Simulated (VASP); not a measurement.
A run of VASP 6.6.1:

INCAR

```
PREC = Accurate ; ENCUT = 520
EDIFF = 1E-7 ; ISMEAR = -1
SIGMA = 0.05 ; LREAL = F
LASPH = T ; NELM = 120
ALGO = Normal ; ISIF = 2
LWAVE = F ; LCHARG = F
ISPIN = 2 ; MAGMOM = 3 3 -3 -3 3 3 -3 -3 0 0 0 0 0 0 0 0 0 0 0 0 0 0 0 0
LORBIT = 11 ; LMAXMIX = 4
LDAU = T ; LDAUTYPE = 2
LDAUL = 2 -1 -1 ; LDAUU = 3 0 0
LDAUJ = 0 0 0 ; LDAUPRINT = 1
GGA = PE
```

File KPOINTS:

```
Automatic mesh
0
Gamma
  4 3 3
```

The input POSCAR:

```
CrSBr
1.0
    7.0213800000      0.0000000000      0.0000000000
    0.0000000000      9.4924600000      0.0000000000
    0.0000000000      0.0000000000      7.9162000000
Cr S Br
8 8 8
Direct
    0.2500000000      0.0000000000      0.8787434000
    0.2500000000      0.5000000000      0.8787434000
    0.7500000000      0.0000000000      0.8787434000
    0.7500000000      0.5000000000      0.8787434000
    0.0000000000      0.2500000000      0.1212566000
    0.0000000000      0.7500000000      0.1212566000
    0.5000000000      0.2500000000      0.1212566000
    0.5000000000      0.7500000000      0.1212566000
    0.2500000000      0.2500000000      0.9295014300
    0.2500000000      0.7500000000      0.9295014300
    0.7500000000      0.2500000000      0.9295014300
    0.7500000000      0.7500000000      0.9295014300
    0.0000000000      0.0000000000      0.0704985700
    0.0000000000      0.5000000000      0.0704985700
    0.5000000000      0.0000000000      0.0704985700
    0.5000000000      0.5000000000      0.0704985700
    0.0000000000      0.0000000000      0.6659578600
    0.0000000000      0.5000000000      0.6659578600
    0.5000000000      0.0000000000      0.6659578600
    0.5000000000      0.5000000000      0.6659578600
    0.2500000000      0.2500000000      0.3340421400
    0.2500000000      0.7500000000      0.3340421400
    0.7500000000      0.2500000000      0.3340421400
    0.7500000000      0.7500000000      0.3340421400
```

Potentials or basis: VASP PAW PBE potentials, release 64 (Cr_pv, S, Br).

Command:

```bash
$ cat potpaw_PBE.64/Cr_pv/POTCAR potpaw_PBE.64/S/POTCAR potpaw_PBE.64/Br/POTCAR > POTCAR
$ mpirun -np 1 vasp_std > vasp.out
```

Hardware: 1 thread of Intel(R) Xeon(R) 6975P-C (Granite Rapids) (shared host).

Question: How long does it take, and how much memory?

Answer: Run time: 38 min on 1 thread of Intel(R) Xeon(R) 6975P-C (Granite Rapids) (shared host), peak memory 1.4 GiB. Counts: scf iterations 20, k points 14.
